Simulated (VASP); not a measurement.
# YIn (Pm-3m) in VASP: a series of runs

Runs on YIn. Level: r2SCAN. Tasks: relaxation of the atoms.

Everything below comes from runs of VASP 6.6.1. Logs are shortened: lines on timing, memory, paths and dates and some standing lists are left out, and cuts for length are marked.

**1. The cell of the first run**

It takes space group Pm-3m (No. 221, cubic). Conventional cell: a = 3.682 Å, b = 3.682 Å, c = 3.682 Å, α = 90.00°, β = 90.00°, γ = 90.00°. Within 4.2 Å of Y (site symmetry m-3m) lie 8 In at 3.19 Å and 6 Y at 3.68 Å. In (site symmetry m-3m) has 8 Y at 3.19 Å and 6 In at 3.68 Å within 4.2 Å.

**2. Relaxation of the atoms, r2SCAN**

POSCAR reads:

```
YIn
1.0
    3.6822562400      0.0000000000      0.0000000000
    0.0000000000      3.6822562400      0.0000000000
    0.0000000000      0.0000000000      3.6822562400
Y In
1 1
Direct
    0.5000000000      0.5000000000      0.5000000000
    0.0000000000      0.0000000000      0.0000000000
```

INCAR.step1 reads:

```
PREC = Accurate ; ENCUT = 520
ISMEAR = -1 ; SIGMA = 0.1
LREAL = F ; LASPH = T
NELM = 100 ; GGA = PE
ALGO = Normal ; EDIFF = 1E-4
LWAVE = T ; LCHARG = F
```

INCAR.step2 reads:

```
PREC = Accurate ; ENCUT = 520
EDIFF = 1E-7 ; ISMEAR = -1
SIGMA = 0.1 ; LREAL = F
LASPH = T ; NELM = 100
ALGO = Normal ; ISIF = 2
LWAVE = F ; LCHARG = F
METAGGA = R2SCAN ; LMIXTAU = T
IBRION = 2 ; NSW = 50
EDIFFG = -0.01 ; ISTART = 1
```

KPOINTS reads:

```
Automatic mesh
0
Gamma
  9 9 9
```

Potentials or basis: VASP PAW PBE potentials, release 64 (Y_sv, In_d).

The run is started by

```bash
$ cat potpaw_PBE.64/Y_sv/POTCAR potpaw_PBE.64/In_d/POTCAR > POTCAR
$ cp INCAR.step1 INCAR
$ mpirun -np 1 vasp_std > vasp.out
$ cp INCAR.step2 INCAR
$ mpirun -np 1 vasp_std > vasp.out
```

OUTCAR:

```text
PREC = Accurate
   ENCUT = 520
   EDIFF = 1E-7
   ISMEAR = -1
   LREAL = F
   LASPH = T
   NELM = 100
   ISIF = 2
   METAGGA = R2SCAN
   IBRION = 2
   NSW = 50
   EDIFFG = -0.01
   ISTART = 1

 ion  position               nearest neighbor table
   1  0.500  0.500  0.500-   2 3.19   2 3.19   2 3.19   2 3.19   2 3.19   2 3.19   2 3.19   2 3.19

   2  0.000  0.000  0.000-   1 3.19   1 3.19   1 3.19   1 3.19   1 3.19   1 3.19   1 3.19   1 3.19

  LATTYP: Found a simple cubic cell.
 ALAT       =     3.6822562400

  Lattice vectors:

 A1 = (   3.6822562400,   0.0000000000,   0.0000000000)
 A2 = (   0.0000000000,   3.6822562400,   0.0000000000)
 A3 = (   0.0000000000,   0.0000000000,   3.6822562400)

Analysis of symmetry for initial positions (statically):
=====================================================================
 Subroutine PRICEL returns:
 Original cell was already a primitive cell.

 Routine SETGRP: Setting up the symmetry group for a
 simple cubic supercell.

 Subroutine GETGRP returns: Found 48 space group operations
 (whereof 48 operations were pure point group operations)
 out of a pool of 48 trial point group operations.

The static configuration has the point symmetry O_h .

Analysis of symmetry for dynamics (positions and initial velocities):
=====================================================================
 Subroutine PRICEL returns:
 Original cell was already a primitive cell.

 Routine SETGRP: Setting up the symmetry group for a
 simple cubic supercell.

 Subroutine GETGRP returns: Found 48 space group operations
 (whereof 48 operations were pure point group operations)
 out of a pool of 48 trial point group operations.

The dynamic configuration has the point symmetry O_h .

 Subroutine INISYM returns: Found 48 space group operations
 (whereof 48 operations are pure point group operations),
 and found     1 'primitive' translations

----------------------------------------------------------------------------------------

                                     Primitive cell

  volume of cell :      49.9278

  direct lattice vectors                    reciprocal lattice vectors
     3.682256240  0.000000000  0.000000000     0.271572627  0.000000000  0.000000000
     0.000000000  3.682256240  0.000000000     0.000000000  0.271572627  0.000000000
     0.000000000  0.000000000  3.682256240     0.000000000  0.000000000  0.271572627

  length of vectors
     3.682256240  3.682256240  3.682256240     0.271572627  0.271572627  0.271572627

  position of ions in fractional coordinates (direct lattice)
     0.500000000  0.500000000  0.500000000
     0.000000000  0.000000000  0.000000000

  ion indices of the primitive-cell ions
   primitive index   ion index
                 1           1
                 2           2

----------------------------------------------------------------------------------------

 KPOINTS: Automatic mesh

Automatic generation of k-mesh.
 Grid dimensions read from file:
 generate k-points for:    9    9    9

 Generating k-lattice:

  Cartesian coordinates                     Fractional coordinates (reciprocal lattice)
     0.030174736  0.000000000  0.000000000     0.111111111  0.000000000  0.000000000
     0.000000000  0.030174736  0.000000000     0.000000000  0.111111111  0.000000000
     0.000000000  0.000000000  0.030174736     0.000000000  0.000000000  0.111111111

  Length of vectors
     0.030174736  0.030174736  0.030174736

  Shift w.r.t. Gamma in fractional coordinates (k-lattice)
     0.000000000  0.000000000  0.000000000

 Subroutine IBZKPT returns following result:
 ===========================================

 Found     35 irreducible k-points:

 Following reciprocal coordinates:
            Coordinates               Weight
  0.000000  0.000000  0.000000      1.000000
  0.111111  0.000000  0.000000      6.000000
  0.222222  0.000000  0.000000      6.000000
  0.333333  0.000000  0.000000      6.000000
  0.444444  0.000000  0.000000      6.000000
  0.111111  0.111111  0.000000     12.000000
[... 16 lines left out ...]
  0.333333  0.333333  0.111111     24.000000
  0.444444  0.333333  0.111111     48.000000
 [... further k-points ...]
   k-points           NKPTS =     35   k-points in BZ     NKDIM =     35   number of bands    NBANDS=     16
   number of dos      NEDOS =    301   number of ions     NIONS =      2
   total plane-waves  NPLWV =  21952
   dimension x,y,z NGX =    28 NGY =   28 NGZ =   28
   dimension x,y,z NGXF=    56 NGYF=   56 NGZF=   56
   ions per type =               1   1
   NGX,Y,Z   is equivalent  to a cutoff of  12.64, 12.64, 12.64 a.u.
   NGXF,Y,Z  is equivalent  to a cutoff of  25.28, 25.28, 25.28 a.u.
 SYSTEM =  unknown system
   PREC   = accura    normal or accurate (medium, high low for compatibility)
   ISTART =      1    job   : 0-new  1-cont  2-samecut
   ICHARG =      0    charge: 1-file 2-atom 10-const
   ISPIN  =      1    spin polarized calculation?
   LNONCOLLINEAR =      F non collinear calculations
   LSORBIT =      F    spin-orbit coupling
   LASPH  =      T    aspherical Exc in radial PAW
   ENCUT  =  520.0 eV  38.22 Ry    6.18 a.u.   6.85  6.85  6.85*2*pi/ulx,y,z
   NELM   =    100;   NELMIN=  2; NELMDL=  0     # of ELM steps
   EDIFF  = 0.1E-06   stopping-criterion for ELM
   LREAL  =      F    real-space projection
   EDIFFG = -.1E-01   stopping-criterion for IOM
   NSW    =     50    number of steps for IOM
   IBRION =      2    ionic relax: 0-MD 1-quasi-New 2-CG
   NFREE  =      1    steps in history (QN), initial steepest desc. (CG)
   ISIF   =      2    stress and relaxation
   ISYM   =      2    0-nonsym 1-usesym 2-fastsym
   POTIM  = 0.5000    time-step for ionic-motion
   TEBEG  =    0.0;   TEEND  =   0.0 temperature during run
   PSTRESS=    0.0 pullay stress
   NELECT =      24.0000    total number of electrons
   NUPDOWN=      -1.0000    fix difference up-down
   EMIN   =  10.00;   EMAX   =-10.00  energy-range for DOS
   EFERMI =   0.00;   METHOD = LEGACY
   ISMEAR =    -1;   SIGMA  =   0.10  broadening in eV -4-tet -1-fermi 0-gaus
   EFERMI_NEDOS =   21; number of points for ismear=-14 and -15
   IALGO  =     38    algorithm
   IMIX   =      4    mixing-type and parameters
     AMIX     =   0.40;   BMIX     =  1.00
     AMIX_MAG =   1.60;   BMIX_MAG =  1.00
  volume/ion in A,a.u.               =      24.96       168.46
  Fermi-wavevector in a.u.,A,eV,Ry     =   1.282423  2.423428 22.376254  1.644608
  Thomas-Fermi vector in A             =   2.414735
   LORBIT       =      0    0 simple, 1 ext, 2 COOP (PROOUT), +10 PAW based schemes
   METAGGA = R2SCAN    functional components
   LHFCALC =     F    Hartree Fock is set to
   AEXX    =    0.0000 exact exchange contribution
   IVDW    =     0    specifies the selected vdW correction
   LEPSILON=     F    determine dielectric tensor
   LRPA    =     F    only Hartree local field effects (RPA)
 conjugate gradient relaxation of ions
 non-spin polarized calculation
  energy-cutoff  :      520.00
  volume of cell :       49.93
 maximum number of plane-waves:      1359
 NGX is ok and might be reduce to    28
   NGX = 13   NGY = 13   NGZ = 13

 number of electron      24.0000016 magnetization

 Free energy of the ion-electron system (eV)
  ---------------------------------------------------
  ext. energy  EPLUGINS =         0.00000000
  ---------------------------------------------------
  free energy    TOTEN  =       -44.06950700 eV

  energy without entropy =      -44.03781829  energy(sigma->0) =      -44.05366264

 E-fermi :   6.6241     XC(G=0): -11.3437

 val. band max:        6.6143673329   @ k =   0.4444   0.1111   0.1111
 cond. band min:       6.7028861446   @ k =   0.4444   0.0000   0.0000
 fundamental gap:      0.0885188117
 Fermi energy:         6.6240838080

 k-point     1 :       0.0000    0.0000    0.0000
  band No.  band energies     occupation
      1     -37.8333      2.00000
      2     -17.0963      2.00000
      3     -17.0963      2.00000
      4     -17.0963      2.00000
      5      -8.4945      2.00000
      6      -8.4945      2.00000
[... 8 lines left out ...]
     15       9.8253      0.00000
     16      10.5598      0.00000

 k-point     2 :       0.1111    0.0000    0.0000
  band No.  band energies     occupation
      1     -37.8311      2.00000
      2     -17.1308      2.00000
      3     -17.0941      2.00000
      4     -17.0941      2.00000
      5      -8.4921      2.00000
      6      -8.4738      2.00000
[... 8 lines left out ...]
     15       9.4818      0.00000
     16      10.5650      0.00000

 k-point     3 :       0.2222    0.0000    0.0000
  band No.  band energies     occupation
      1     -37.8257      2.00000
      2     -17.2170      2.00000
      3     -17.0883      2.00000
      4     -17.0883      2.00000
      5      -8.4859      2.00000
      6      -8.4213      2.00000
[... 8 lines left out ...]
     15       9.5132      0.00000
     16      10.5782      0.00000

 k-point     4 :       0.3333    0.0000    0.0000
  band No.  band energies     occupation
      1     -37.8196      2.00000
      2     -17.3128      2.00000
      3     -17.0818      2.00000
      4     -17.0818      2.00000
      5      -8.4789      2.00000
      6      -8.3889      2.00000
[... 8 lines left out ...]
     15      10.3848      0.00000
     16      10.5934      0.00000
[... 324 lines left out ...]
 k-point    22 :       0.4444    0.2222    0.1111
  band No.  band energies     occupation
      1     -37.8065      2.00000
      2     -17.3485      2.00000
      3     -17.1810      2.00000
      4     -17.0955      2.00000
      5      -8.4446      2.00000
      6      -8.4160      2.00000
[... 8 lines left out ...]
     15       9.4054      0.00000
     16      11.6809      0.00000

 k-point    23 :       0.3333    0.3333    0.1111
  band No.  band energies     occupation
      1     -37.8045      2.00000
      2     -17.2814      2.00000
      3     -17.2705      2.00000
      4     -17.0916      2.00000
      5      -8.4546      2.00000
      6      -8.4155      2.00000
[... 8 lines left out ...]
     15       9.1620      0.00000
     16      11.5449      0.00000

 k-point    24 :       0.4444    0.3333    0.1111
  band No.  band energies     occupation
      1     -37.8007      2.00000
      2     -17.3323      2.00000
      3     -17.2665      2.00000
      4     -17.0852      2.00000
      5      -8.4719      2.00000
      6      -8.4206      2.00000
[... 8 lines left out ...]
     15       9.1766      0.00000
     16      11.2958      0.00000

 [... further k-points ...]

------------------------ aborting loop because EDIFF is reached ----------------------------------------

  FORCE on cell =-STRESS in cart. coord.  units (eV):
  Direction    XX          YY          ZZ          XY          YZ          ZX
  --------------------------------------------------------------------------------------
  -------------------------------------------------------------------------------------
  Total        1.3108968      1.3108968      1.3108968     -0.0000000     -0.0000000      0.0000000
  in kB       42.0665660     42.0665660     42.0665660     -0.0000000     -0.0000000      0.0000000
  external PRESSURE =      42.0665660 kB  Pullay stress =       0.0000000 kB

 VOLUME and BASIS-vectors are now :
 -----------------------------------------------------------------------------
  energy-cutoff  :      520.00
  volume of cell :       49.93
      direct lattice vectors                 reciprocal lattice vectors
     3.682256240  0.000000000  0.000000000     0.271572627  0.000000000  0.000000000
     0.000000000  3.682256240  0.000000000     0.000000000  0.271572627  0.000000000
     0.000000000  0.000000000  3.682256240     0.000000000  0.000000000  0.271572627

 POSITION                                       TOTAL-FORCE (eV/Angst)
 -----------------------------------------------------------------------------------
      1.84113      1.84113      1.84113         0.000000      0.000000      0.000000
      0.00000      0.00000      0.00000         0.000000      0.000000      0.000000
 -----------------------------------------------------------------------------------
    total drift:                               -0.000000      0.000000      0.000000

  FREE ENERGIE OF THE ION-ELECTRON SYSTEM (eV)
  ---------------------------------------------------
  free  energy   TOTEN  =       -44.0695069978 eV

  energy  without entropy=      -44.0378182877  energy(sigma->0) =      -44.05366264

 reached required accuracy - stopping structural energy minimisation
```

Wall time 3.1 min (1 thread of Intel Xeon 8259CL, shared host); peak memory 0.2 GiB.

Results:

```yaml
Free_energy: -44.0695 eV
Pressure_after_relaxing: 4.2 GPa
Band_gap_on_the_k_mesh: zero (bands 12 and 13 overlap by 1.55 eV)
```

Final structure:
```
Y In
1.0
     3.68226    0.00000    0.00000
     0.00000    3.68226    0.00000
     0.00000    0.00000    3.68226
Y In
1 1
Direct
  0.50000 0.50000 0.50000
  0.00000 0.00000 0.00000
```

Caveat: the relaxation stopped at its first step, so nothing moved; the PAW data sets were made with another functional, which shifts forces and pressure a little; spin-orbit coupling is left out, which moves the levels of the heavy elements.

**3. Relaxation of the atoms, r2SCAN**

This run uses another cell than the first one, of 25.50 Å³/atom.

POSCAR reads:

```
YIn
1.0
    3.7081884800      0.0000000000      0.0000000000
    0.0000000000      3.7081884800      0.0000000000
    0.0000000000      0.0000000000      3.7081884800
Y In
1 1
Direct
    0.5000000000      0.5000000000      0.5000000000
    0.0000000000      0.0000000000      0.0000000000
```

INCAR.step1 reads:

```
SYSTEM = YIn
  PREC = Accurate
  ENCUT = 520
  ISMEAR = -1
  SIGMA = 0.1
  LREAL = .False.
  LASPH = .True.
  NELM = 60
  GGA = PE
  ALGO = Normal
  EDIFF = 1E-4
  LWAVE = .True.
  LCHARG = .False.
```

INCAR.step2 reads:

```
SYSTEM = YIn
  PREC = Accurate
  ENCUT = 520
  EDIFF = 1E-6
  ISMEAR = -1
  SIGMA = 0.1
  LREAL = .False.
  LASPH = .True.
  NELM = 60
  ALGO = Normal
  ISIF = 2
  LWAVE = .False.
  LCHARG = .False.
  METAGGA = R2SCAN
  LMIXTAU = .True.
  IBRION = 2
  NSW = 50
  EDIFFG = -0.01
  ISTART = 1
```

KPOINTS reads:

```
regular mesh
0
Gamma
  9 9 9
  0 0 0
```

Potentials or basis: VASP PAW PBE potentials, release 64 (Y_sv, In_d).

The run is started by

```bash
$ cat potpaw_PBE.64/Y_sv/POTCAR potpaw_PBE.64/In_d/POTCAR > POTCAR
$ cp INCAR.step1 INCAR
$ mpirun -np 1 vasp_std > vasp.out
$ cp INCAR.step2 INCAR
$ mpirun -np 1 vasp_std > vasp.out
```

It took 3.4 min on 1 thread of Intel Xeon 8259CL, shared host; peak memory 0.2 GiB.

It converged, with:

```yaml
Free_energy: -44.0926 eV
Pressure_after_relaxing: 2.6 GPa
Band_gap_on_the_k_mesh: zero (bands 12 and 13 overlap by 1.58 eV)
```

Final structure:
```yaml
crystal:
  lattice:
    - [3.70819, 0.00000, 0.00000]
    - [0.00000, 3.70819, 0.00000]
    - [0.00000, 0.00000, 3.70819]
  atoms:
    - { symbol: Y, position: [0.50000, 0.50000, 0.50000] }
    - { symbol: In, position: [0.00000, 0.00000, 0.00000] }
```

Levels at points of the mesh, in eV from the Fermi level:
```csv
k point,band 10,band 11,band 12,band 13,band 14,band 15
"(0.00, 0.00, 0.00)",-8.75,-0.39,-0.39,3.13,3.13,3.13
```

Caveat: the relaxation stopped at its first step, so nothing moved; the PAW data sets were made with another functional, which shifts forces and pressure a little; spin-orbit coupling is left out, which moves the levels of the heavy elements.

The gap in the log of VASP goes by the Fermi energy; the results here count the filled bands.